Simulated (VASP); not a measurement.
# InAu3 in VASP: further runs, part 2 of 2

VASP 6.6.1. The steps go on from the part before.

**3. Single point, PBEsol (20.76 Å³/atom)**

This run uses another cell than the first one, of 20.76 Å³/atom.

INCAR

```
SYSTEM = InAu3
ALGO = Normal ; EDIFF = 1E-6
ENCUT = 520 ; GGA = PS
ISIF = 2 ; ISMEAR = -1
LASPH = .True. ; LCHARG = .True.
LELF = .True. ; LREAL = .False.
LVHAR = .True. ; LWAVE = .False.
NBANDS = 31 ; NELM = 100
PREC = Accurate ; SIGMA = 0.05
```

KPOINTS

```
k-points
0
Gamma
  10 10 3
  0 0 0
```

POSCAR

```
InAu3
1.0
    3.2225778865      0.0000000000      0.0000000000
   -1.6112889432      2.7908343153      0.0000000000
    0.0000000000      0.0000000000      9.2352196101
Au In
3 1
Direct
    0.3333333333      0.6666666667      0.7516050000
    0.3333333333      0.6666666667      0.2483950000
    0.6666666667      0.3333333333      0.5000000000
    0.6666666667      0.3333333333      0.0000000000
```

Potentials or basis: VASP PAW PBE potentials, release 64 (Au, In_d).

Started as:

```bash
$ cat potpaw_PBE.64/Au/POTCAR potpaw_PBE.64/In_d/POTCAR > POTCAR
$ mpirun -np 1 vasp_std > vasp.out
```

OUTCAR:

```text
SYSTEM = InAu3
   EDIFF = 1E-6
   ENCUT = 520
   GGA = PS
   ISIF = 2
   ISMEAR = -1
   LASPH = .True.
   LREAL = .False.
   NELM = 100
   PREC = Accurate

 ion  position               nearest neighbor table
   1  0.333  0.667  0.752-   4 2.95   4 2.95   4 2.95   3 2.98   3 2.98   3 2.98
   2  0.333  0.667  0.248-   4 2.95   4 2.95   4 2.95   3 2.98   3 2.98   3 2.98
   3  0.667  0.333  0.500-   1 2.98   2 2.98   1 2.98   2 2.98   1 2.98   2 2.98
   4  0.667  0.333  0.000-   1 2.95   2 2.95   1 2.95   2 2.95   1 2.95   2 2.95

[... 1017 lines left out ...]
  --------------------------------------------------------------------------------------
  -------------------------------------------------------------------------------------
  Total       -5.3925025     -5.3925025     -7.1142006     -0.0000000     -0.0000000      0.0000000
  in kB     -104.0198528   -104.0198528   -137.2309228     -0.0000000     -0.0000000      0.0000000
  external PRESSURE =    -115.0902095 kB  Pullay stress =       0.0000000 kB

 VOLUME and BASIS-vectors are now :
 -----------------------------------------------------------------------------
  energy-cutoff  :      520.00
  volume of cell :       83.06
      direct lattice vectors                 reciprocal lattice vectors
     3.222577886  0.000000000  0.000000000     0.310310576  0.179157895  0.000000000
    -1.611288943  2.790834315  0.000000000     0.000000000  0.358315789  0.000000000
     0.000000000  0.000000000  9.235219610     0.000000000  0.000000000  0.108281128

 POSITION                                       TOTAL-FORCE (eV/Angst)
 -----------------------------------------------------------------------------------
     -0.00000      1.86056      6.94124        -0.000000      0.000000     -0.223909
     -0.00000      1.86056      2.29398        -0.000000      0.000000      0.223909
      1.61129      0.93028      4.61761         0.000000      0.000000      0.000000
      1.61129      0.93028      0.00000         0.000000     -0.000000      0.000000
 -----------------------------------------------------------------------------------
    total drift:                                0.000000     -0.000000      0.000000

  FREE ENERGIE OF THE ION-ELECTRON SYSTEM (eV)
  ---------------------------------------------------
  free  energy   TOTEN  =       -14.3626790997 eV

  energy  without entropy=      -14.3540510689  energy(sigma->0) =      -14.35836508
```

OSZICAR:

```text
N       E                     dE             d eps       ncg     rms          rms(c)
DAV:   1     0.399622402829E+03    0.39962E+03   -0.22135E+04  1736   0.175E+03
DAV:   2     0.163066008644E+02   -0.38332E+03   -0.35655E+03  1896   0.436E+02
DAV:   3    -0.147247237853E+02   -0.31031E+02   -0.29780E+02  1989   0.117E+02
DAV:   4    -0.155415331714E+02   -0.81681E+00   -0.81490E+00  1988   0.185E+01
DAV:   5    -0.155694424569E+02   -0.27909E-01   -0.27908E-01  2522   0.366E+00    0.102E+01
DAV:   6    -0.144376429867E+02    0.11318E+01   -0.36750E+00  1967   0.137E+01    0.703E+00
DAV:   7    -0.143784392132E+02    0.59204E-01   -0.14394E-01  2251   0.370E+00    0.414E+00
DAV:   8    -0.143644576438E+02    0.13982E-01   -0.39544E-02  2529   0.180E+00    0.491E-01
DAV:   9    -0.143627266858E+02    0.17310E-02   -0.75976E-03  2364   0.969E-01    0.216E-01
DAV:  10    -0.143626759480E+02    0.50738E-04   -0.56249E-04  1932   0.174E-01    0.984E-02
DAV:  11    -0.143626787860E+02   -0.28380E-05   -0.66388E-05  2211   0.565E-02    0.344E-02
DAV:  12    -0.143626790997E+02   -0.31365E-06   -0.69739E-06  2057   0.228E-02
   1 F= -.14362679E+02 E0= -.14358365E+02  d E =-.862803E-02
```

Wall time 58 s (1 thread of Intel Xeon 8259CL, shared host); peak memory 0.23 GiB.

Results:

```
Free energy            : -14.3627 eV
Pressure               : -11.5 GPa
Largest force          : 0.224 eV/Å
Band gap on the k mesh : zero (bands 23 and 24 overlap by 2.91 eV)
```

Forces in eV/Å, atoms in the order of the input:
```
Au   0.000  0.000 -0.224
Au   0.000  0.000  0.224
Au   0.000  0.000  0.000
In   0.000  0.000  0.000
```

Stress tensor (GPa, compression positive):
```
-10.40   0.00   0.00
  0.00 -10.40   0.00
  0.00   0.00 -13.72
```

Levels at points of the mesh, in eV from the Fermi level:
```csv
k point,band 21,band 22,band 23,band 24,band 25,band 26
"(0.00, 0.00, 0.00)",-2.89,-2.33,-2.33,-0.62,1.93,10.31
"(0.50, 0.00, 0.00)",-2.06,-1.45,-0.38,0.03,1.19,1.42
```

Caveat: the cell stands under tension; the PAW data sets were made with another functional, which shifts forces and pressure a little; spin-orbit coupling is left out, which moves the levels of the heavy elements.

**4. Single point, PBEsol (atoms moved at random)**

INCAR

```
PREC = Accurate ; ENCUT = 520
EDIFF = 1E-7 ; ISMEAR = -1
SIGMA = 0.05 ; LREAL = F
LASPH = T ; NELM = 60
ALGO = Fast ; ISIF = 2
LWAVE = F ; LCHARG = F
GGA = PS ; NBANDS = 31
```

KPOINTS

```
Automatic mesh
0
Gamma
  10 10 3
```

POSCAR

```
InAu3
1.0
    3.1605898000      0.0000000000      0.0000000000
   -1.5802949000      2.7371510577      0.0000000000
    0.0000000000      0.0000000000      9.0575750000
Au In
3 1
Direct
    0.3322060000      0.6723690000      0.7501920000
    0.3108230000      0.6563910000      0.2420580000
    0.6666210000      0.3373440000      0.5075090000
    0.6550770000      0.3374350000      0.0029930000
```

Started as:

```bash
$ cat potpaw_PBE.64/Au/POTCAR potpaw_PBE.64/In_d/POTCAR > POTCAR
$ mpirun -np 1 vasp_std > vasp.out
```

It took 8 min on 1 thread of Intel Xeon 8259CL, shared host; peak memory 0.44 GiB.

The run converged. Its results:

* Free energy: -14.5901 eV
* Pressure: -6.9 GPa
* Largest force: 0.736 eV/Å
* Band gap on the k mesh: zero (bands 23 and 24 overlap by 3.10 eV)

Forces in eV/Å, atoms in the order of the input:
```
Au  -0.009 -0.002  0.163
Au   0.022  0.045  0.734
Au  -0.018 -0.004 -0.497
In   0.006 -0.038 -0.400
```

Stress tensor (GPa, compression positive):
```
-6.31  0.09  0.02
 0.09 -6.48  0.04
 0.02  0.04 -7.77
```

Levels at points of the mesh, in eV from the Fermi level:
| k point | band 21 | band 22 | band 23 | band 24 | band 25 | band 26 |
| --- | --- | --- | --- | --- | --- | --- |
| (0.00, 0.00, 0.00) | -3.08 | -2.43 | -2.40 | -0.83 | 2.14 | 10.59 |
| (0.50, 0.00, 0.00) | -2.11 | -1.49 | -0.60 | -0.03 | 1.22 | 1.64 |
| (0.00, 0.50, 0.00) | -2.11 | -1.51 | -0.55 | 0.01 | 1.24 | 1.60 |
| (0.50, 0.50, 0.00) | -2.11 | -1.51 | -0.56 | 0.01 | 1.24 | 1.62 |

Caveat: the cell differs from its parent crystal (atoms moved at random); the cell stands under tension; the PAW data sets were made with another functional, which shifts forces and pressure a little; spin-orbit coupling is left out, which moves the levels of the heavy elements.

**5. Summary**

| cell | gap on the mesh (eV) | pressure (GPa) | largest force (eV/Å) |
| --- | --- | --- | --- |
| a = 3.202, b = 3.202, c = 9.177 Å, angles 90.0, 90.0, 120.0°, 4 atoms, atomic positions A | none | -10.4 | 0.22 |
| a = 3.223, b = 3.223, c = 9.235 Å, angles 90.0, 90.0, 120.0°, 4 atoms, atomic positions A | none | -11.5 | 0.22 |
| a = 3.161, b = 3.161, c = 9.058 Å, angles 90.0, 90.0, 120.0°, 4 atoms, atomic positions B | none | -6.9 | 0.74 |

Alike in all rows: task single point; level PBEsol; potentials or basis VASP PAW PBE potentials, release 64 (Au, In_d); no spin polarisation; k mesh 10 × 10 × 3; cutoff (eV) 520; smearing fermi-dirac 0.05 eV.

Caveats: the cell stands under tension; the PAW data sets were made with another functional, which shifts forces and pressure a little; spin-orbit coupling is left out, which moves the levels of the heavy elements.

Total energies depend on the potentials used, so only differences within one code and one set of settings carry meaning.
